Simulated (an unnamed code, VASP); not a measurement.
## Cross-check of Ga35N36 (V_Ga) between VASP and the unnamed code

Wanted: the spread between two codes on one cell, functional and k mesh. Of the first pair: The structure shown is the start of the unnamed-code relaxation below; VASP solves that cell, so the two are compared at the walk's first step.

Calculated with the unnamed code; plane waves, with VASP 6.6.1 beside it; r2SCAN.

**1. The structure**

The cell holds 71 atoms: 35 Ga and 36 N. Cell: a = 9.550 Å, b = 9.550 Å, c = 10.368 Å, α = 90.0°, β = 90.0°, γ = 120.0°. It derives from GaN (GaN (P6_3mc)). Nearest the centre at fractional (0.444, 0.556, 0.500): N56 at 1.91 Å, N55 at 1.92 Å, N40 at 1.95 Å, N52 at 1.98 Å, Ga2 at 3.16 Å, Ga14 at 3.16 Å, Ga21 at 3.17 Å, Ga7 at 3.20 Å. The cell carries charge −3.

Coordinates:

```cif
data_structure
_symmetry_space_group_name_H-M 'P 1'
_symmetry_Int_Tables_number 1
_cell_length_a 9.5498
_cell_length_b 9.5498
_cell_length_c 10.3677
_cell_angle_alpha 90.000
_cell_angle_beta 90.000
_cell_angle_gamma 120.000
_cell_volume 818.84
loop_
_atom_site_label
_atom_site_type_symbol
_atom_site_fract_x
_atom_site_fract_y
_atom_site_fract_z
_atom_site_occupancy
Ga1 Ga 0.21857 0.10519 0.25010 1
Ga2 Ga 0.11481 0.22417 0.50330 1
Ga3 Ga 0.21948 0.10701 0.74607 1
Ga4 Ga 0.11520 0.22224 0.99646 1
Ga5 Ga 0.21777 0.44496 0.24740 1
Ga6 Ga 0.10527 0.55378 0.50021 1
Ga7 Ga 0.21633 0.44145 0.74838 1
Ga8 Ga 0.11161 0.55161 0.99675 1
Ga9 Ga 0.22015 0.77602 0.24509 1
Ga10 Ga 0.11309 0.89029 0.50407 1
Ga11 Ga 0.22656 0.77711 0.75176 1
Ga12 Ga 0.11371 0.89403 0.00215 1
Ga13 Ga 0.56119 0.11378 0.24779 1
Ga14 Ga 0.44742 0.22635 0.50301 1
Ga15 Ga 0.55611 0.11535 0.74646 1
Ga16 Ga 0.44631 0.22454 0.99511 1
Ga17 Ga 0.55269 0.43940 0.24692 1
Ga18 Ga 0.55945 0.44581 0.75321 1
Ga19 Ga 0.44966 0.56068 0.99994 1
Ga20 Ga 0.55780 0.78303 0.24711 1
Ga21 Ga 0.44624 0.88871 0.49510 1
Ga22 Ga 0.55500 0.77868 0.75427 1
Ga23 Ga 0.44413 0.88617 0.00379 1
Ga24 Ga 0.89177 0.11608 0.25223 1
Ga25 Ga 0.78024 0.22454 0.49519 1
Ga26 Ga 0.88897 0.11172 0.75436 1
Ga27 Ga 0.78027 0.22816 0.00051 1
Ga28 Ga 0.88657 0.44557 0.24557 1
Ga29 Ga 0.78185 0.55886 0.50291 1
Ga30 Ga 0.89068 0.44061 0.74819 1
Ga31 Ga 0.77173 0.55245 0.99945 1
Ga32 Ga 0.89447 0.78243 0.24885 1
Ga33 Ga 0.77925 0.89125 0.49510 1
Ga34 Ga 0.89383 0.77904 0.74703 1
Ga35 Ga 0.77999 0.88521 0.00023 1
N36 N 0.22050 0.11450 0.43549 1
N37 N 0.10992 0.22381 0.19223 1
N38 N 0.22263 0.10725 0.93493 1
N39 N 0.11426 0.21994 0.69003 1
N40 N 0.22182 0.43904 0.43829 1
N41 N 0.11695 0.55935 0.18886 1
N42 N 0.22500 0.44121 0.93753 1
N43 N 0.11325 0.56116 0.68617 1
N44 N 0.21842 0.77989 0.43800 1
N45 N 0.11595 0.89077 0.19079 1
N46 N 0.22215 0.77457 0.94177 1
N47 N 0.11568 0.89210 0.69099 1
N48 N 0.55922 0.11717 0.43809 1
N49 N 0.44508 0.22188 0.18317 1
N50 N 0.56073 0.11160 0.93647 1
N51 N 0.44689 0.22695 0.68501 1
N52 N 0.55358 0.43867 0.43684 1
N53 N 0.44689 0.55221 0.18654 1
N54 N 0.55953 0.44303 0.93608 1
N55 N 0.44732 0.56019 0.68492 1
N56 N 0.55668 0.77324 0.43829 1
N57 N 0.44156 0.88291 0.18712 1
N58 N 0.55708 0.77385 0.93975 1
N59 N 0.44520 0.88412 0.68810 1
N60 N 0.88614 0.10943 0.44224 1
N61 N 0.78075 0.22200 0.19185 1
N62 N 0.88399 0.11015 0.94052 1
N63 N 0.77581 0.22490 0.69109 1
N64 N 0.88403 0.44448 0.43626 1
N65 N 0.77395 0.55040 0.18567 1
N66 N 0.89339 0.44980 0.93927 1
N67 N 0.77866 0.55269 0.69167 1
N68 N 0.88919 0.77312 0.43597 1
N69 N 0.77618 0.88303 0.18837 1
N70 N 0.88435 0.77288 0.93994 1
N71 N 0.77618 0.88303 0.68839 1
```

**2. The unnamed code: relaxation, r2SCAN**

The unnamed code runs on its PAW soft_1 files.

The two programs are compared at the cell with which this relaxation starts, whose forces are those of its first step.

input.yaml reads:

```yaml
crystal:
  lattice:
    - [3.18327261, 0.0, 0.0]
    - [-1.5916363, 2.75679494, 0.0]
    - [0.0, 0.0, 5.18383173]
  atoms:
    - { symbol: Ga, position: [0.666667, 0.333333, 0.499106] }
    - { symbol: Ga, position: [0.333333, 0.666667, 0.999106] }
    - { symbol: "N", position: [0.666667, 0.333333, 0.875894] }
    - { symbol: "N", position: [0.333333, 0.666667, 0.375894] }
  supercell: [3, 3, 2]
  defects: [{ vacancy: 33 }]
total_charge: -3
basis:
  ecutwfc: 500
  xc_grid: 2
hamiltonian:
  xc: r2scan
  pseudopotentials: { kind: paw, paw: { folder: soft_1 } }
kpoints:
  mp_grid: { grid: [1, 1, 1], shift: [0.25, 0.25, 0.25] }
scf:
  occupations: { method: fixed }
  max_iter: 80
output:
  forces: true
  charged_corrections:
    epsilon: [5.83, 5.83, 6.02]
    static_epsilon: [10.1, 10.1, 11.19]
    defect_position: [0.444444, 0.555556, 0.499553]
relax:
  f_tol: 0.02
  max_steps: 60
  random_displacement: { amplitude: 0.05, seed: 3550 }
checkpoint:
  write: "../qm3.relax.run"
  compress: false
  write_wavefunctions: true
  write_every: 100000
```

Command:

```bash
$ dft run input.yaml --threads 32 --pin off --max-ram 84787MiB --backend cuda --events-out ev --progress --plain --runs-dir out --max-vram 78GiB
```

Numbers of over 12 decimals in the logs are rounded to 6 here.

What it wrote:

```text
Engine: dft, aarch64-unknown-linux-gnu
Pseudopotentials: kind: paw
Pseudopotential: Ga, paw, valence charge 13, recommended cutoff 500 eV (meta_gga), soft_1/Ga.paw
Pseudopotential: N, paw, valence charge 5, recommended cutoff 500 eV (meta_gga), soft_1/N.paw
Functional definition: r2SCAN
  parameter k0 = 0.174
  parameter k1 = 0.065
  parameter a1 = 4.9479
  exchange = r2scan_x(k0 = k0, k1 = k1, a1 = a1)
  correlation = r2scan_c
[...]
Crystal: 71 atoms, lattice volume = 818.845 Å³
Basis set: ecut = 500 eV, 20899 PW (Γ), exchange–correlation on 144×144×160 points (8 copies of the dense FFT grid, shifted against one another)
Bands: 390, of which v1, the nominal top of the filled ones, is band 319 counted from 1 (318 counted from 0)
Symmetry: 1 space group operations
k-points: 1
Non-local potential: Ga, projectors of the file, l = 0: 2, l = 1: 2, l = 2: 3, l = 3: 1
Non-local potential: N, projectors of the file, l = 0: 2, l = 1: 2, l = 2: 1
PAW form: soft (Blöchl's): semilocal exchange-correlation on the pseudo side does not see the compensation charge
PAW frozen core: Ga, regenerated for the run's functional (the file was generated under x = pbe(κ = 0.804, μ = 0.219515), c = pbe(β = 0.066725))
PAW frozen core: N, regenerated for the run's functional (the file was generated under x = pbe(κ = 0.804, μ = 0.219515), c = pbe(β = 0.066725))
PAW one-centre angular grid: Ga, 590 points (default); XC on 160 Gauss nodes
PAW one-centre angular grid: N, 302 points (default); XC on 160 Gauss nodes
Initial density: superposition of atomic densities (chi_scale 0.1, normalization cell, long waves kept (reshape's long-wave potential 0.27 eV rms))
Initial wavefunctions: pseudopotential atomic-orbital guess
[...]
Functional: x = r2scan, c = r2scan; τ floored in thin density (d = 2e-4 eV/Å³)
SCF iter   1: F=—  HF=-146531.922240 eV  |Δ(HF+E_count)|=         —  Δρ=1.02e-1  dr2=8.12e1  dr2_τ=1.02e1  Hψ=1027
preconditioner: auto → Resta (q_TF=auto, 2.617 Å⁻¹)  ε∞=4.5  [insulator: Δε(μ)=2.951 eV  Ē_g=17.421 eV  n_scr=236 (ndim 8)  ℏωp=32.8 eV  f_vac=0.001  ε∞_Penn≈4.5]
SCF iter   2: F=—  HF=-146517.959703 eV  |Δ(HF+E_count)|=    1.40e1  Δρ=4.75e-2  dr2=1.06e1  dr2_τ=1.33e0  Hψ=752
[...]
SCF iter   9: F=-146520.118212 eV  HF=-146520.118217 eV  |Δ(HF+E_count)|=   2.00e-5  Δρ=2.97e-5  dr2=8.05e-6  dr2_τ=8.44e-7  Hψ=1196
SCF 1 converged in 9 iterations: F = -146520.118212 eV  dr2 = 8.05e-6
  greatest PAW one-centre occupation: 0.995 electrons in one spin orbital (limit 2), on the Ga atom at site 25 (counted from 0), in its partial waves of l = 2
relax step   1: F+E_penalty+E_count = -146520.11821215 eV  Δ(F+E_penalty+E_count) = +0.000e0 eV  max|allowed force component| = 2.999e0 eV/Å  Δτ_max = 0.0000 Å  (9 SCF iters, dr2 threshold 1.00e-5 eV, accepted)
[...]
relax step   2: F+E_penalty+E_count = -146523.19098067 eV  Δ(F+E_penalty+E_count) = -3.073e0 eV  max|allowed force component| = 1.264e0 eV/Å  Δτ_max = 0.1052 Å  (6 SCF iters, dr2 threshold 1.00e-4 eV, accepted)
[...]
relax step   3: F+E_penalty+E_count = -146523.82187258 eV  Δ(F+E_penalty+E_count) = -6.309e-1 eV  max|allowed force component| = 4.714e-1 eV/Å  Δτ_max = 0.2000 Å  (6 SCF iters, dr2 threshold 9.98e-5 eV, accepted)
[...]
relax step   4: F+E_penalty+E_count = -146523.95712241 eV  Δ(F+E_penalty+E_count) = -1.352e-1 eV  max|allowed force component| = 4.915e-1 eV/Å  Δτ_max = 0.1190 Å  (6 SCF iters, dr2 threshold 3.09e-5 eV, accepted)
[...]
relax step   5: F+E_penalty+E_count = -146523.99473022 eV  Δ(F+E_penalty+E_count) = -3.761e-2 eV  max|allowed force component| = 1.576e-2 eV/Å  Δτ_max = 0.0336 Å  (5 SCF iters, dr2 threshold 3.36e-5 eV, accepted)
[...]
relax step   6: F+E_penalty+E_count = -146523.99473463 eV  Δ(F+E_penalty+E_count) = -4.409e-6 eV  max|allowed force component| = 1.645e-2 eV/Å  Δτ_max = 0.0000 Å  (4 SCF iters, accepted)
[...]
NSCF: frozen V_eff on 1 k-points
the band table was solved once a step of the walk had ended and its energy, with any forces and stress, was formed, with the checks that follow a solve (1859 applications of the Hamiltonian). They found nothing against the state; the energy, forces and stress were not computed again (output.eigenvalues in the input reference)
[...]
iter 1 solved again at ethr=8.43e-12 eV; its pass at ethr=3.10e-3 eV (dr2=5.38e-8 eV) is discarded
SCF iter   1: F=—  HF=-146523.994735 eV  |Δ(HF+E_count)|=         —  Δρ=2.84e-6  dr2=5.20e-8  dr2_τ=1.49e-9  Hψ=1403
[...]
SCF iter   2: F=-146523.994735 eV  HF=-146523.994735 eV  |Δ(HF+E_count)|=   2.79e-9  Δρ=1.54e-6  dr2=1.93e-8  dr2_τ=3.49e-10  Hψ=1032
SCF 7 converged in 2 iterations: F = -146523.994735 eV  dr2 = 1.93e-8
[...]
NSCF: frozen V_eff on 1 k-points
the band table was solved once a step of the walk had ended and its energy, with any forces and stress, was formed, with the checks that follow a solve (1442 applications of the Hamiltonian). They found nothing against the state; the energy, forces and stress were not computed again (output.eigenvalues in the input reference)
SCF converged after 2 iterations
Free energy (F): -146523.994735 eV
Harris-Foulkes:  -146523.994735 eV  (|F-HF|=2.74e-9)
Internal energy: -146523.994735 eV  (E = F + TS)
E sigma→0 (E₀):  -146523.994735 eV
Fermi energy:    10.141767 eV
--- Per-component energies (eV) ---
  E_band       = -720.592027
  E_kinetic    = 8585.262304
  E_local      = -51373.481985  (includes V_loc(G=0)·N_el)
  E_nonlocal   = -1818.618741
  E_hartree    = 32240.331098
  E_xc         = -4144.017401
  E_vxc        = -5027.931946  (∫ρ·V_xc dr)
  E_paw        = -75079.025302  (= ΣΔE_a)
  E_vpaw       = -15841.711838  (= ΣTr[D̂ρ^β])
  E_aug_tail   = 0.000912  (compensation charges beyond the density's cutoff)
  E_vtau       = 275.227596  (kinetic-family band-sum trace: ∫τ·v_τ [+ j·A + Jᵃ·Aᵃ] dr)
  E_ewald      = -54910.524001
  E_core_change = -23.921620  (= ΣΔE_core)
  E_smearing   = -0.000000  (= −TS)
  E_closure    = 0.000000  (closes the sum)
  E_deformation_potential = -53.173916  (in the stress; not in F)
  Σ components = -146523.994735   (vs F -146523.994735, Δ=0.00e0)
--- Forces (eV/Å), atoms counted from 1 ---
  atom   1  Ga    -0.00231093    -0.00160941    -0.00031718
  atom   2  Ga     0.00254463    -0.01308594    -0.00436920
  atom   3  N      0.00175115     0.00184902     0.00247976
  atom   4  N      0.00078938     0.00003704    -0.00325898
  atom   5  Ga     0.00154313    -0.00021035    -0.00030648
  atom   6  Ga    -0.00329367     0.00337126     0.00314447
  [... 65 more lines of this table ...]
  max |Σ_I F_I| component: 1.59e-4 eV/Å
--- Charged-cell corrections in eV (Makov–Payne, q = -3.000 e, ε = [10.100, 10.100, 11.190]) ---
  F (periodic)     = -146523.994735  (uncorrected; the corrections below are reported, never added to it)
  E_corr1          = +1.888893  (monopole, q²α_M/2ε̄L, of the cell on which ε is isotropic)
  F Makov-Payne    = -146522.105842  (F + E_corr1; no measured alignment; for a localised charge, not one spread in a band: unchecked)
  no potential alignment in this run, which stands beside a crystal: run the host's input off dft write-host-input, and read the two finished runs by dft place-levels (neither reads a slab, a wire or a sheet, whose cell leaves a vacuum)
--- Band table (eV) ---
  k-point 0: bands = ["-7.5624", "-7.3848", "-7.2808", "-7.2314", "-7.0958", "-7.0002", "-6.9760", "-6.9692", "-6.9496", "-6.9099", "-6.8889", "-6.8417", "-6.8215", "-6.8190", "-6.7939", "-6.7864", "-
--- Relaxed structure (6 steps of the walk, 6 accepted, 0 SCFs on fresh bases) ---
  F+E_penalty+E_count = -146523.99473463 eV   max|allowed force component| = 1.645e-2 eV/Å
  atoms:
    - { symbol: Ga, position: [0.223705, 0.111627, 0.250592] }
    - { symbol: Ga, position: [0.116709, 0.229545, 0.497890] }
    - { symbol: N, position: [0.222626, 0.110364, 0.438311] }
    - { symbol: N, position: [0.111770, 0.220670, 0.187027] }
    - { symbol: Ga, position: [0.223710, 0.112077, 0.748245] }
    - { symbol: Ga, position: [0.111691, 0.223007, 1.000205] }
  [... 65 more lines of this table ...]
```

It took 6.2 s on 1 × NVIDIA GB200 (shared by up to 2 runs) with 32 threads of Arm Neoverse V2, shared host; peak memory 1.7 GiB.

Reading the cycles: dr2 is the Hartree energy of the density residual (eV), the measure of convergence; HF is the Harris–Foulkes estimate of the energy, which meets the free energy F at convergence.

**3. VASP: single point, r2SCAN, start cell, pair 1**

The same cell, functional and mesh now go to VASP, with its own data sets.

Lines of VASP's logs that name or quote its potential files are left out.

INCAR reads:

```
SYSTEM = Ga35N36
PREC = Accurate
ENCUT = 580
EDIFF = 1E-06
NELM = 120
ISMEAR = 0
SIGMA = 0.01
LREAL = Auto
ALGO = Normal
METAGGA = R2SCAN
LASPH = .TRUE.
NELECT = 638
NBANDS = 376
LORBIT = 11
LWAVE = .FALSE.
LCHARG = .FALSE.
ISIF = 2
ISYM = 0
GGA_COMPAT = .FALSE.
EFERMI = MIDGAP
LMIXTAU = .TRUE.
NCORE = 2
```

POSCAR reads:

```
Ga35N36
1.0
    9.5498178172      0.0000000000      0.0000000000
   -4.7749089086      8.2703848312      0.0000000000
    0.0000000000      0.0000000000     10.3676634614
Ga N
35 36
Direct
    0.2185690632      0.1051946213      0.2501045688
    0.1148092477      0.2241733653      0.5032956576
    0.2194759134      0.1070083216      0.7460697416
    0.1152032233      0.2222387516      0.9964636717
    0.2177684465      0.4449611566      0.2474038639
    0.1052652786      0.5537831786      0.5002091377
    0.2163293450      0.4414546692      0.7483846316
    0.1116117552      0.5516067382      0.9967530330
    0.2201543598      0.7760219302      0.2450889739
    0.1130943074      0.8902850533      0.5040672876
    0.2265624561      0.7771101504      0.7517605128
    0.1137118960      0.8940333674      0.0021544429
    0.5611925490      0.1137794697      0.2477896789
    0.4474221169      0.2263498057      0.5030062964
    0.5561144996      0.1153513433      0.7464555566
    0.4463058387      0.2245361054      0.9951133193
    0.5526902166      0.4393991421      0.2469215952
    0.5594546980      0.4458075501      0.7532073190
    0.4496602218      0.5606752400      0.9999360067
    0.5578033472      0.7830349049      0.2471145027
    0.4462414425      0.8887131796      0.4950970890
    0.5549986225      0.7786820240      0.7542683102
    0.4441341399      0.8861739991      0.0037941566
    0.8917715941      0.1160768235      0.2522265513
    0.7802389106      0.2245361054      0.4951935428
    0.8889668694      0.1117239426      0.7543647640
    0.7802724723      0.2281635061      0.0005147291
    0.8865651580      0.4455657234      0.2455712427
    0.7818487313      0.5588615396      0.5029098426
    0.8906834187      0.4406082757      0.7481917241
    0.7717334007      0.5524531317      0.9994537379
    0.8944708428      0.7824303381      0.2488506701
    0.7792451099      0.8912523601      0.4950970890
    0.8938251962      0.7790447641      0.7470342791
    0.7799919813      0.8852066922      0.0002253679
    0.2205016625      0.1145049498      0.4354886727
    0.1099157459      0.2238106252      0.1922323200
    0.2226335339      0.1072501483      0.9349261804
    0.1142639745      0.2199413978      0.6900301140
    0.2218219099      0.4390364021      0.4382858314
    0.1169469792      0.5593451930      0.1888564388
    0.2250044109      0.4412128425      0.9375304316
    0.1132464116      0.5611588934      0.6861719641
    0.2184239821      0.7798911576      0.4379964702
    0.1159539851      0.8907687067      0.1907855138
    0.2221514447      0.7745709699      0.9417743965
    0.1156765822      0.8920987536      0.6909946515
    0.5592203446      0.1171650437      0.4380929239
    0.4450805058      0.2218760115      0.1831656677
    0.5607326130      0.1116030292      0.9364694404
    0.4468866880      0.2269543725      0.6850145191
    0.5535840450      0.4386736620      0.4368390252
    0.4468942509      0.5522113049      0.1865415488
    0.5595301909      0.4430265429      0.9360836254
    0.4473241143      0.5601915866      0.6849180653
    0.5566760616      0.7732409229      0.4382858314
    0.4415593833      0.8829093384      0.1871202713
    0.5570830590      0.7738454897      0.9397488678
    0.4452006572      0.8841184720      0.6881010390
    0.8861427679      0.1094265888      0.4422404351
    0.7807494590      0.2219969249      0.1918465050
    0.8839923710      0.1101520689      0.9405204978
    0.7758128629      0.2248988455      0.6910911052
    0.8840314811      0.4444775032      0.4362603027
    0.7739517724      0.5503976046      0.1856734651
    0.8933932735      0.4497976909      0.9392665991
    0.7786607266      0.5526949584      0.6916698277
    0.8891873943      0.7731200096      0.4359709415
    0.7761811961      0.8830302518      0.1883741701
    0.8843543492      0.7728781829      0.9399417753
    0.7761811961      0.8830302518      0.6883904003
```

KPOINTS reads:

```
Points of the shifted mesh
1
Reciprocal
 0.2500000000  0.2500000000  0.2500000000 1
```

Potentials, in the order of the species: Ga_d and N (PBE family, release 64).

Command:

```bash
$ mpirun -np 8 vasp_std
```

What it wrote:

```text
[banner, memory and clock lines left out]
running    8 mpi-ranks, on    1 nodes
[...]
|                                                                             |
|               ----> ADVICE to this user running VASP <----                  |
|                                                                             |
|     You enforced a specific xc type in the INCAR file but a different       |
|     [... a line on the potential file left out ...]
|     I HOPE YOU KNOW WHAT YOU ARE DOING!                                     |
|                                                                             |

 LDA part: xc-table for (None), standard interpolation
 POSCAR, INCAR and KPOINTS ok, starting setup
[...]
entering main loop
       N       E                     dE             d eps       ncg     rms          rms(c)
DAV:   1     0.129912542254E+05    0.12991E+05   -0.23985E+05   752   0.346E+03
DAV:   2     0.262505884063E+04   -0.10366E+05   -0.98707E+04   752   0.101E+03
DAV:   3    -0.397695225773E+03   -0.30228E+04   -0.28294E+04   880   0.352E+02
DAV:   4    -0.863335416305E+03   -0.46564E+03   -0.45273E+03   784   0.135E+02
DAV:   5    -0.931114086212E+03   -0.67779E+02   -0.66987E+02  1296   0.494E+01BRMIX: very serious problems
 the old and the new charge density differ
 old charge density:   635.00000 new  638.00001
    0.439E+01
DAV:   6    -0.804849779314E+03    0.12626E+03   -0.24522E+02  1208   0.626E+01    0.139E+01
DAV:   7    -0.754604522031E+03    0.50245E+02   -0.58129E+01   872   0.192E+01    0.102E+01
DAV:   8    -0.791094905968E+03   -0.36490E+02   -0.22149E+01   864   0.407E+01    0.469E+00
DAV:   9    -0.744322125377E+03    0.46773E+02   -0.11704E+01   840   0.157E+01    0.452E+00
[...]
DAV:  23    -0.750546788715E+03   -0.33030E-04   -0.27114E-05   856   0.190E-02    0.393E-03
DAV:  24    -0.750546787514E+03    0.12015E-05   -0.47898E-06   728   0.134E-02    0.231E-03
DAV:  25    -0.750546787548E+03   -0.34866E-07   -0.98607E-07   456   0.606E-03
   1 F= -.75054679E+03 E0= -.75054679E+03  d E =0.000000E+00
```

OUTCAR, selected parts (step 3):

```text
 POSITION                                       TOTAL-FORCE (eV/Angst)
 -----------------------------------------------------------------------------------
      1.58500      0.87000      2.59300         0.251033      1.869095      0.545743
      0.02600      1.85400      5.21800        -0.356994      1.682820     -1.180483
      1.58500      0.88500      7.73500         0.743067      1.306672      0.224410
      0.03900      1.83800     10.33100        -0.588873     -0.210377      0.926904
     -0.04500      3.68000      2.56500         1.819777      0.192325      2.923485
     -1.63900      4.58000      5.18600         2.552564     -0.683333     -1.419194
     -0.04200      3.65100      7.75900         2.777891      1.681606     -1.399500
     -1.56800      4.56200     10.33400         0.364617      0.237245      0.745685
     -1.60300      6.41800      2.54100         0.623232      0.090090      1.607589
     -3.17100      7.36300      5.22600        -0.351131      0.284401     -1.219045
     -1.54700      6.42700      7.79400         0.133887      0.236282     -0.162562
     -3.18300      7.39400      0.02234        -0.020950     -1.266936     -0.254830
      4.81600      0.94100      2.56900        -1.052069     -0.473474      0.821981
      3.19200      1.87200      5.21500        -0.487826      1.592376     -1.786669
[...]
-----------------------------------------------------------------------------------
    total drift:                               -0.047865     -0.023777      0.042302

  FREE ENERGIE OF THE ION-ELECTRON SYSTEM (eV)
  ---------------------------------------------------
  free  energy   TOTEN  =      -750.5467875484 eV

  energy  without entropy=     -750.5467875484  energy(sigma->0) =     -750.54678755

[... 1 further part left out ...]
```

The run ends at a pressure of 7.33 GPa, with forces up to 3.5 eV/Å.

[end of part 1 of 2]

[Lines on the potential files, build, host, timing and source positions are cut from VASP's logs without a mark.]

[Logs are printed without paths, hosts, clocks, repeated set-up lines and the standing remarks that a program may print on its own settings, such as how far it seeks lower states.]

[Hosts, paths, dates, database ids (printed as entryN), source tags and the programs' standing remarks are cut or masked in the printed files.]

[VASP runs that did not converge can be left out without a line of their own.]
